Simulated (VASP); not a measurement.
Wanted: the native input for a VASP 6.6.1 run.

| Quantity | Value |
| --- | --- |
| Task | single point |
| Functional | LDA |
| Potentials or basis | VASP PAW PBE potentials, release 64 (Gd, Cu) |
| Cutoff | 520 eV |
| k mesh | 12 × 12 × 12 |
| Occupations | fermi-dirac, width 0.05 eV |
| Spin | collinear spin, ferromagnetic start |
| Starting moments | [7.0, 0.0] μB |
| Dipole correction | no |
| Further INCAR settings | ALGO = Normal; EDIFF = 1e-06; NBANDS = 26 |

The structure of GdCu lies in POSCAR:

```
GdCu
1.0
    3.5020000000      0.0000000000      0.0000000000
    0.0000000000      3.5020000000      0.0000000000
    0.0000000000      0.0000000000      3.5020000000
Gd Cu
1 1
Direct
    0.5000000000      0.5000000000      0.5000000000
    0.0000000000      0.0000000000      0.0000000000
```

One way to write it, as run:

INCAR

```
SYSTEM = GdCu
  PREC = Accurate
  ENCUT = 520
  EDIFF = 1E-6
  ISMEAR = -1
  SIGMA = 0.05
  LREAL = .FALSE.
  LASPH = .TRUE.
  NELM = 150
  ALGO = Normal
  ISIF = 2
  LWAVE = .FALSE.
  LCHARG = .FALSE.
  ISPIN = 2
  MAGMOM = 7 0
  LORBIT = 11
  LMAXMIX = 6
  GGA = CA
  NBANDS = 26
```

KPOINTS

```
Automatic mesh
0
G
  12 12 12
  0 0 0
```

Potentials or basis: VASP PAW PBE potentials, release 64 (Gd, Cu).

Command:

```bash
$ cat potpaw_PBE.64/Gd/POTCAR potpaw_PBE.64/Cu/POTCAR > POTCAR
$ mpirun -np 1 vasp_std > vasp.out
```

Results of the run:

| Property | Result |
| --- | --- |
| Pressure | -5.7 GPa |
| Net moment | 7.04 μB per cell |
| Site moments | Gd +6.77; Cu +0.00 μB |
| Valence electrons inside the program's atomic spheres | Gd 15.19; Cu 9.96 |

Caveat: the cell stands under tension; the PAW data sets were made with another functional, which shifts forces and pressure a little.

Wall time 3.2 min on 1 thread of Intel(R) Xeon(R) Platinum 8559C (Emerald Rapids), on a shared host, peak memory 0.27 GiB.
